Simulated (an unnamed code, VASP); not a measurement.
## As4Se3 (amorphous As4Se3): VASP beside the unnamed code

Aim: how closely do two programs agree when they are given the same cell, functional and k mesh? Of the first pair: The structure shown is the start of the unnamed-code relaxation below; VASP solves that cell, so the two are compared at the walk's first step.

Program: the unnamed code. Level of theory: plane waves, with VASP 6.6.1 beside it; LDA. Results are calculated unless marked as measured.

## 1. Starting point

The cell holds 105 atoms: 60 As and 45 Se. Its edges and angles: a = 14.431 Å, b = 14.431 Å, c = 14.431 Å, α = 90.0°, β = 90.0°, γ = 90.0°. 105 atoms (60 As, 45 Se) packed at random and pushed apart as soft spheres at 4.45 g/cm^3; MD (Langevin at fixed volume unless said) with the MACE-MP-0b2 small potential (Batatia et al., arXiv:2401.00096), steps of 3 fs: 1.5 ps at 1600 K, 1600 to 1200 K in 0.9 ps, 1200 to 300 K in 9 ps; then atoms relaxed; then 150 steps at 300 K.

## 2. The unnamed code: relaxation, LDA

The unnamed code runs on its default PAW (the set named soft_2) files.

The two programs are compared at the cell with which this relaxation starts, whose forces are those of its first step.

input.yaml

```yaml
crystal:
  lattice:
    - [14.43138, 0.0, 0.0]
    - [0.0, 14.43138, 0.0]
    - [0.0, 0.0, 14.43138]
  atoms:
    - { symbol: As, position: [0.47521, 0.05479, 0.32845] }
    - { symbol: As, position: [0.95096, 0.25042, 0.45658] }
    - { symbol: As, position: [0.18511, 0.56587, 0.74515] }
    - { symbol: As, position: [0.77418, 0.1839, 0.68567] }
    - { symbol: As, position: [0.8493, 0.96091, 0.16565] }
    - { symbol: As, position: [0.50309, 0.42708, 0.29356] }
    - { symbol: As, position: [0.79693, 0.91415, 0.70901] }
    - { symbol: As, position: [0.60128, 0.58462, 0.82499] }
    - { symbol: As, position: [0.4314, 0.75889, 0.73873] }
    - { symbol: As, position: [0.09566, 0.67284, 0.17535] }
    - { symbol: As, position: [0.12334, 0.803, 0.92943] }
    - { symbol: As, position: [0.99328, 0.70701, 0.68498] }
    - { symbol: As, position: [0.47541, 0.31939, 0.84077] }
    - { symbol: As, position: [0.71616, 0.49457, 0.59231] }
    - { symbol: As, position: [0.45821, 0.00975, 0.76265] }
    - { symbol: As, position: [0.53146, 0.83316, 0.59972] }
    - { symbol: As, position: [0.72531, 0.28232, 0.36306] }
    - { symbol: As, position: [0.88372, 0.09083, 0.46253] }
    - { symbol: As, position: [0.12639, 0.42842, 0.09034] }
    - { symbol: As, position: [0.23007, 0.01702, 0.89674] }
    - { symbol: As, position: [0.31901, 0.13451, 0.77475] }
    - { symbol: As, position: [0.29358, 0.07671, 0.38993] }
    - { symbol: As, position: [0.32214, 0.75778, 0.17299] }
    - { symbol: As, position: [0.79948, 0.30267, 0.14123] }
    - { symbol: As, position: [0.37353, 0.63895, 0.29067] }
    - { symbol: As, position: [0.00365, 0.46503, 0.95079] }
    - { symbol: As, position: [0.04091, 0.82637, 0.07897] }
    - { symbol: As, position: [0.98547, 0.70801, 0.8704] }
    - { symbol: As, position: [0.83626, 0.46711, 0.00067] }
    - { symbol: As, position: [0.60533, 0.94125, 0.03178] }
[... 69 atom lines left out ...]
    - { symbol: Se, position: [0.14252, 0.39847, 0.47074] }
    - { symbol: Se, position: [0.87092, 0.81149, 0.07824] }
    - { symbol: Se, position: [0.35975, 0.18872, 0.50147] }
    - { symbol: Se, position: [0.63997, 0.32188, 0.0806] }
    - { symbol: Se, position: [0.99566, 0.88138, 0.84743] }
    - { symbol: Se, position: [0.39744, 0.37191, 0.18183] }
kpoints:
  mp_grid: { grid: [1, 1, 1] }
hamiltonian:
  xc: lda
scf:
  occupations: { method: fermi_dirac, width: 0.025 }
output:
  forces: true
relax:
  f_tol: 0.05
  max_steps: 150
  cell: {}
```

Started as:

```sh
> dft run input.yaml --threads 16 --pin off --max-ram 31232MiB --backend cpu --events-out ev --progress --plain --runs-dir out
```

Numbers of over 12 decimals in the logs are rounded to 6 here.

Log:

```text
Engine: dft, aarch64-unknown-linux-gnu
Pseudopotentials: kind: paw
Pseudopotential: As, paw, valence charge 15, recommended cutoff 420 eV (normal), As.paw
Pseudopotential: Se, paw, valence charge 16, recommended cutoff 420 eV (normal), Se.paw
Functional definition: SPW92
  exchange = slater_x
  correlation = pw_c
Crystal: 105 atoms, lattice volume = 3005.547 Å³
Basis set: ecut = 420 eV, 58701 PW (Γ)
Bands: 972, of which v1, the nominal top of the filled ones, is band 810 counted from 1 (809 counted from 0)
Symmetry: 1 space group operations
Space group: P1 (ITA 1), of the structure as read, at distance tolerance 1.4e-4 Å
k-points: 1
Non-local potential: As, projectors of the file, l = 0: 2, l = 1: 2, l = 2: 3, l = 3: 1
Non-local potential: Se, projectors of the file, l = 0: 2, l = 1: 2, l = 2: 3, l = 3: 1
PAW form: soft (Blöchl's): semilocal exchange-correlation on the pseudo side does not see the compensation charge
PAW frozen core: As, regenerated for the run's functional, and the local potential with it (the file was generated under x = pbe(κ = 0.804, μ = 0.219515), c = pbe(β = 0.066725))
PAW frozen core: Se, regenerated for the run's functional, and the local potential with it (the file was generated under x = pbe(κ = 0.804, μ = 0.219515), c = pbe(β = 0.066725))
PAW one-centre angular grid: As, 590 points (default); XC on 64 Gauss nodes
PAW one-centre angular grid: Se, 590 points (default); XC on 64 Gauss nodes
Initial density: superposition of atomic densities (neutral atoms: chi_scale 0, normalization atom), corrected by the library's trained network
Initial wavefunctions: pseudopotential atomic-orbital guess
Functional: x = slater, c = lda
SCF iter   1: F=—  HF=-528642.043572 eV  |F-HF|=—  |Δ(HF+E_count)|=         —  Δρ=5.86e-3  dr2=2.02e0  ethr=1.77e-3  ⟨swp⟩=6.0  Hψ=3468  notcnv=0  defer=1
preconditioner: auto → LDOS  [insulator: Δε(μ)=0.078 eV  Ē_g=9.174 eV  σ=0.025 eV  W_gap=0.65  n_scr=738 (ndim 8)  ℏωp=16.2 eV  f_vac=0.168  D(μ)=28.87/eV (n_scr^D=122)  ε∞_Penn≈4.1  β→1.0]
SCF iter   2: F=—  HF=-528641.769492 eV  |F-HF|=—  |Δ(HF+E_count)|=   2.74e-1  Δρ=2.56e-3  dr2=5.98e-1  ethr=1.25e-4  ⟨swp⟩=3.0  Hψ=1362  notcnv=0  defer=134
SCF iter   3: F=—  HF=-528641.657335 eV  |F-HF|=—  |Δ(HF+E_count)|=   1.12e-1  Δρ=9.63e-4  dr2=1.11e-1  ethr=3.69e-5  ⟨swp⟩=4.0  Hψ=1589  notcnv=0  defer=134
SCF iter   4: F=—  HF=-528641.640262 eV  |F-HF|=—  |Δ(HF+E_count)|=   1.71e-2  Δρ=3.11e-4  dr2=1.06e-2  ethr=6.87e-6  ⟨swp⟩=2.0  Hψ=1072  notcnv=0  defer=134
SCF iter   5: F=—  HF=-528641.638970 eV  |F-HF|=—  |Δ(HF+E_count)|=   1.29e-3  Δρ=1.43e-4  dr2=2.06e-3  ethr=6.55e-7  ⟨swp⟩=3.0  Hψ=1294  notcnv=0  defer=134
SCF iter   6: F=—  HF=-528641.638651 eV  |F-HF|=—  |Δ(HF+E_count)|=   3.19e-4  Δρ=6.47e-5  dr2=3.40e-4  ethr=1.27e-7  ⟨swp⟩=2.0  Hψ=1333  notcnv=0  defer=134
SCF iter   7: F=—  HF=-528641.638608 eV  |F-HF|=—  |Δ(HF+E_count)|=   4.37e-5  Δρ=3.67e-5  dr2=1.09e-4  ethr=2.10e-8  ⟨swp⟩=2.0  Hψ=1528  notcnv=0  defer=134
SCF iter   8: F=—  HF=-528641.636720 eV  |F-HF|=—  |Δ(HF+E_count)|=   1.89e-3  Δρ=1.90e-5  dr2=3.23e-5  ethr=6.71e-9  ⟨swp⟩=2.0  Hψ=1664  notcnv=0  defer=134
SCF iter   9: F=—  HF=-528641.636715 eV  |F-HF|=—  |Δ(HF+E_count)|=   4.90e-6  Δρ=8.95e-6  dr2=7.74e-6  ethr=1.99e-9  ⟨swp⟩=2.0  Hψ=1529  notcnv=0  defer=134
SCF iter  10: F=—  HF=-528641.636714 eV  |F-HF|=—  |Δ(HF+E_count)|=   9.50e-7  Δρ=4.56e-6  dr2=2.13e-6  ethr=4.78e-10  ⟨swp⟩=2.0  Hψ=1123  notcnv=0  defer=134
SCF iter  11: F=—  HF=-528641.636714 eV  |F-HF|=—  |Δ(HF+E_count)|=   2.60e-7  Δρ=2.54e-6  dr2=6.50e-7  ethr=1.31e-10  ⟨swp⟩=2.0  Hψ=1019  notcnv=0  defer=134
SCF iter  12: F=—  HF=-528641.636713 eV  |F-HF|=—  |Δ(HF+E_count)|=   7.75e-8  Δρ=1.40e-6  dr2=1.94e-7  ethr=4.02e-11  ⟨swp⟩=2.0  Hψ=1083  notcnv=0  defer=134
SCF iter  13: F=-528641.636713 eV  HF=-528641.636713 eV  |F-HF|=3.91e-8  |Δ(HF+E_count)|=   2.70e-8  Δρ=7.16e-7  dr2=4.47e-8  ethr=6.17e-12  ⟨swp⟩=3.0  Hψ=2593  notcnv=0
SCF 1 converged in 13 iterations: F = -528641.636713 eV  dr2 = 4.47e-8
  greatest PAW one-centre occupation: 1.000 electrons in one spin orbital (limit 2), on the Se atom at site 101 (counted from 0), in its partial waves of l = 2
relax step   1: F+E_penalty+E_count = -528641.63671341 eV  Δ(F+E_penalty+E_count) = +0.000e0 eV  max|allowed force component| = 1.620e0 eV/Å  Δτ_max = 0.0000 Å  P = -2.308 GPa  Ω = 3005.547 Å³  (13 SCF iters, dr2 threshold 1.00e-7 eV, accepted)
Crystal: 105 atoms, lattice volume = 2770.961 Å³
Basis set: ecut = 420 eV, 54257 PW (Γ)
Initial density: handed on by an earlier stage of this run
Initial wavefunctions: those handed on with the density
iter 1 solved again at ethr=3.12e-4 eV; its pass at ethr=3.10e-3 eV (dr2=5.05e0 eV) is discarded
SCF iter   1: F=—  HF=-528648.879406 eV  |F-HF|=—  |Δ(HF+E_count)|=         —  Δρ=8.41e-3  dr2=5.07e0  ethr=3.12e-4  ⟨swp⟩=3.0  Hψ=4142  notcnv=0
[...]
- [-0.681495, 0.447299, 14.661554]
  atoms:
    - { symbol: As, position: [0.456029, 0.053337, 0.325624] }
    - { symbol: As, position: [1.001528, 0.173665, 0.469906] }
    - { symbol: As, position: [0.235455, 0.660287, 0.854685] }
    - { symbol: As, position: [0.689237, 0.148554, 0.674712] }
    - { symbol: As, position: [0.816517, 1.034279, 0.149049] }
    - { symbol: As, position: [0.559697, 0.405373, 0.292994] }
    - { symbol: As, position: [0.750982, 0.875034, 0.764071] }
    - { symbol: As, position: [0.637355, 0.476074, 0.813058] }
    - { symbol: As, position: [0.400916, 0.773336, 0.748307] }
    - { symbol: As, position: [0.00385995, 0.702193, 0.163805] }
    - { symbol: As, position: [0.154305, 0.879912, 0.876516] }
    - { symbol: As, position: [1.010957, 0.694073, 0.727798] }
    - { symbol: As, position: [0.455317, 0.342502, 0.763958] }
    - { symbol: As, position: [0.743067, 0.510121, 0.588448] }
    - { symbol: As, position: [0.412942, 0.053288, 0.708512] }
    - { symbol: As, position: [0.504633, 0.818153, 0.615686] }
    - { symbol: As, position: [0.707684, 0.211947, 0.395137] }
    - { symbol: As, position: [0.915111, 0.048435, 0.564805] }
    - { symbol: As, position: [0.147916, 0.463511, 0.074228] }
    - { symbol: As, position: [0.234795, 0.041243, 0.880969] }
    - { symbol: As, position: [0.244036, 0.132757, 0.731144] }
    - { symbol: As, position: [0.278172, 0.050921, 0.357259] }
    - { symbol: As, position: [0.288398, 0.724024, 0.148047] }
    - { symbol: As, position: [0.867319, 0.325032, 0.118277] }
[...]
- { symbol: As, position: [0.00168802, 0.729369, 0.508228] }
    - { symbol: As, position: [0.166495, 0.722755, 0.264215] }
    - { symbol: As, position: [0.778767, 0.706171, 0.581893] }
    - { symbol: As, position: [0.324645, 0.407385, 0.563814] }
    - { symbol: As, position: [0.510604, 0.535719, 0.043556] }
    - { symbol: As, position: [0.017390, 0.868101, 0.395915] }
    - { symbol: As, position: [0.651795, 0.563779, 0.159192] }
    - { symbol: As, position: [0.773918, 0.359977, 0.784140] }
    - { symbol: Se, position: [0.591580, 0.534655, 0.655712] }
    - { symbol: Se, position: [0.744832, 0.328749, 0.625041] }
    - { symbol: Se, position: [0.208160, 0.179331, 0.252509] }
    - { symbol: Se, position: [0.876124, 0.727100, 0.267123] }
    - { symbol: Se, position: [0.380222, 0.515094, 0.140692] }
    - { symbol: Se, position: [0.607729, 0.884967, 0.458571] }
    - { symbol: Se, position: [0.122014, 0.557459, 0.773063] }
    - { symbol: Se, position: [0.398692, 0.989153, 0.557003] }
    - { symbol: Se, position: [0.860245, 0.846905, 0.649011] }
    - { symbol: Se, position: [0.775375, 0.596778, 0.833051] }
    - { symbol: Se, position: [0.925293, 0.621963, 0.394287] }
    - { symbol: Se, position: [0.085890, 0.297212, 0.069964] }
    - { symbol: Se, position: [0.641167, 1.045836, 0.166148] }
    - { symbol: Se, position: [0.874894, 0.274174, 0.385095] }
    - { symbol: Se, position: [0.698802, 0.095681, 0.523058] }
    - { symbol: Se, position: [0.951540, 0.461328, 0.195100] }
    - { symbol: Se, position: [0.073600, -0.021454, 0.627947] }
    - { symbol: Se, position: [0.439877, 0.681503, 0.529656] }
    - { symbol: Se, position: [0.069015, 0.337187, 0.798479] }
    - { symbol: Se, position: [0.536316, 0.690675, 0.842122] }
    - { symbol: Se, position: [0.567846, 0.217746, 0.982449] }
    - { symbol: Se, position: [1.055364, 0.283043, 0.586443] }
    - { symbol: Se, position: [0.409545, 0.042759, 0.164088] }
    - { symbol: Se, position: [0.631689, 0.625174, 0.383253] }
[...]
- { symbol: Se, position: [0.029856, 0.970756, 0.178126] }
    - { symbol: Se, position: [0.262037, 0.442232, 0.961672] }
    - { symbol: Se, position: [0.134187, 0.472899, 0.382950] }
    - { symbol: Se, position: [0.792158, 0.875566, 0.099267] }
    - { symbol: Se, position: [0.312342, 0.144781, 0.490905] }
    - { symbol: Se, position: [0.693052, 0.375268, 0.080817] }
    - { symbol: Se, position: [0.982308, 0.915397, 0.849678] }
    - { symbol: Se, position: [0.465568, 0.276078, 0.223210] }
```

The job ended after 27 min (16 threads of Arm Neoverse V2, shared host; peak memory 6.3 GiB).

Reading the cycles: dr2 is the Hartree energy of the density residual (eV), the measure of convergence; HF is the Harris–Foulkes estimate of the energy, which meets the free energy F at convergence.

## 3. VASP: single point, LDA, start cell, pair 1

The same cell, functional (in two slightly different forms), mesh and smearing now go to VASP, with its own data sets.

Lines of VASP's logs that name or quote its potential files are left out.

INCAR

```
SYSTEM = As4Se3
PREC = Accurate
ENCUT = 400
EDIFF = 1E-06
NELM = 120
ISMEAR = -1
SIGMA = 0.025
LREAL = Auto
ALGO = Normal
GGA = PW92
NBANDS = 360
LORBIT = 11
LWAVE = .FALSE.
LCHARG = .FALSE.
ISIF = 2
LASPH = .TRUE.
GGA_COMPAT = .FALSE.
EFERMI = MIDGAP
NCORE = 2
```

POSCAR

```
As4Se3
1.0
   14.4313800000      0.0000000000      0.0000000000
    0.0000000000     14.4313800000      0.0000000000
    0.0000000000      0.0000000000     14.4313800000
As Se
60 45
Direct
    0.4752074992      0.0547903250      0.3284509174
    0.9509624166      0.2504195718      0.4565814219
    0.1851105023      0.5658710394      0.7451470338
    0.7741809862      0.1838978670      0.6856724721
    0.8493020072      0.9609129550      0.1656529036
    0.5030911805      0.4270832034      0.2935616691
    0.7969300233      0.9141468106      0.7090105035
    0.6012799885      0.5846218449      0.8249869382
    0.4314001849      0.7588879234      0.7387304610
    0.0956595973      0.6728393265      0.1753470562
    0.1233423276      0.8030001289      0.9294329440
    0.9932799219      0.7070079230      0.6849795376
    0.4754084502      0.3193873351      0.8407719844
    0.7161615868      0.4945680870      0.5923134170
    0.4582098178      0.0097495874      0.7626505573
    0.5314599158      0.8331566351      0.5997208860
    0.7253083212      0.2823222727      0.3630629919
    0.8837200600      0.0908298444      0.4625267992
    0.1263912391      0.4284205668      0.0903378610
    0.2300680877      0.0170184695      0.8967402979
    0.3190131505      0.1345124306      0.7747491924
    0.2935824571      0.0767078408      0.3899280595
    0.3221382848      0.7577792283      0.1729910792
    0.7994800220      0.3026668274      0.1412269651
    0.3735332311      0.6389479038      0.2906721325
    0.0036517644      0.4650282925      0.9507891830
    0.0409108484      0.8263728070      0.0789668071
    0.9854705510      0.7080126779      0.8704018604
    0.8362609813      0.4671070958      0.0006721464
    0.6053267255      0.9412474760      0.0317779727
[... 69 atom lines left out ...]
    0.1425227525      0.3984719410      0.4707380722
    0.8709215612      0.8114885756      0.0782392259
    0.3597507653      0.1887206906      0.5014697139
    0.6399665174      0.3218818990      0.0806021323
    0.9956566870      0.8813779417      0.8474310842
    0.3974394687      0.3719117645      0.1818329224
```

KPOINTS

```
Automatic mesh
0
Gamma
1 1 1
0 0 0
```

PAW data sets: As and Se (LDA family, release 64).

Started as:

```sh
> mpirun -np 8 vasp_gam
```

Log:

```text
[banner, memory and clock lines left out]
running    8 mpi-ranks, on    1 nodes
[...]
|                                                                             |
|               ----> ADVICE to this user running VASP <----                  |
|                                                                             |
|     You enforced a specific xc type in the INCAR file but a different       |
|     [... a line on the potential file left out ...]
|     I HOPE YOU KNOW WHAT YOU ARE DOING!                                     |
|                                                                             |

 LDA part: xc-table for (Slater(with rela. corr.)+PW92), standard interpolation
 POSCAR, INCAR and KPOINTS ok, starting setup
[...]
entering main loop
       N       E                     dE             d eps       ncg     rms          rms(c)
DAV:   1     0.397715491949E+04    0.39772E+04   -0.21657E+05   728   0.113E+03
DAV:   2     0.386574988144E+02   -0.39385E+04   -0.37653E+04   944   0.223E+02
DAV:   3    -0.466488123946E+03   -0.50515E+03   -0.49156E+03   840   0.825E+01
DAV:   4    -0.490545886104E+03   -0.24058E+02   -0.23534E+02   952   0.178E+01
[...]
DAV:  18    -0.485193999822E+03   -0.24438E-05   -0.56975E-06   728   0.289E-03    0.439E-03
DAV:  19    -0.485194000891E+03   -0.10698E-05   -0.16967E-06   464   0.180E-03    0.223E-03
DAV:  20    -0.485194001372E+03   -0.48028E-06   -0.62009E-07   456   0.994E-04
   1 F= -.48519400E+03 E0= -.48514202E+03  d E =-.103956E+00
```

From OUTCAR (step 3):

```text
  FREE ENERGIE OF THE ION-ELECTRON SYSTEM (eV)
  ---------------------------------------------------
  free  energy   TOTEN  =      -485.1940013717 eV

  energy  without entropy=     -485.0900453376  energy(sigma->0) =     -485.14202335
```

The run ends at a pressure of -2.12 GPa, with forces up to 1.7 eV/Å.

## 4. Differences

Known differences besides the potentials themselves: the data sets hold 1620 valence electrons in the unnamed code (on its default PAW (the set named soft_2) files) and 570 in VASP; the cutoff is 420 eV in the unnamed code and 400 eV in VASP (PREC = Accurate, projectors in real space); VASP's log shows a relativistic correction to its local exchange, the unnamed code's none. Total energies have different zeros and are not compared.

Forces on 9 of the 105 atoms, those with the largest forces and the largest differences (eV/Å; atoms numbered as in POSCAR):

| atom | unnamed code x, y, z | VASP x, y, z |
| --- | --- | --- |
| As2 | 1.008, 0.540, 0.681 | 1.059, 0.528, 0.674 |
| As6 | 1.080, 0.487, 0.589 | 1.100, 0.563, 0.656 |
| As13 | 0.221, 1.122, -0.333 | 0.252, 1.242, -0.323 |
| As19 | -0.036, -0.596, -1.303 | -0.051, -0.580, -1.267 |
| As21 | -0.153, -1.309, 0.347 | -0.194, -1.322, 0.290 |
| As33 | -0.494, 1.091, -0.886 | -0.450, 1.075, -0.934 |
| As38 | -0.427, -0.178, 1.621 | -0.418, -0.163, 1.654 |
| As51 | 0.113, -1.042, 0.568 | 0.078, -1.064, 0.670 |
| Se82 | 0.241, -1.268, -0.286 | 0.220, -1.241, -0.275 |

The forces differ by 32 meV/Å r.m.s., which is 6.6 % of the r.m.s. force of 0.479 eV/Å (both taken over all components).

(Continued in part 2 of 2.)

[Lines on the potential files, build, host, timing and source positions are cut from VASP's logs without a mark.]

[Logs are printed without paths, hosts, clocks, repeated set-up lines and the standing remarks that a program may print on its own settings, such as how far it seeks lower states.]

[Hosts, paths, dates, database ids (printed as entryN), source tags and the programs' standing remarks are cut or masked in the printed files.]

[VASP runs that did not converge can be left out without a line of their own.]
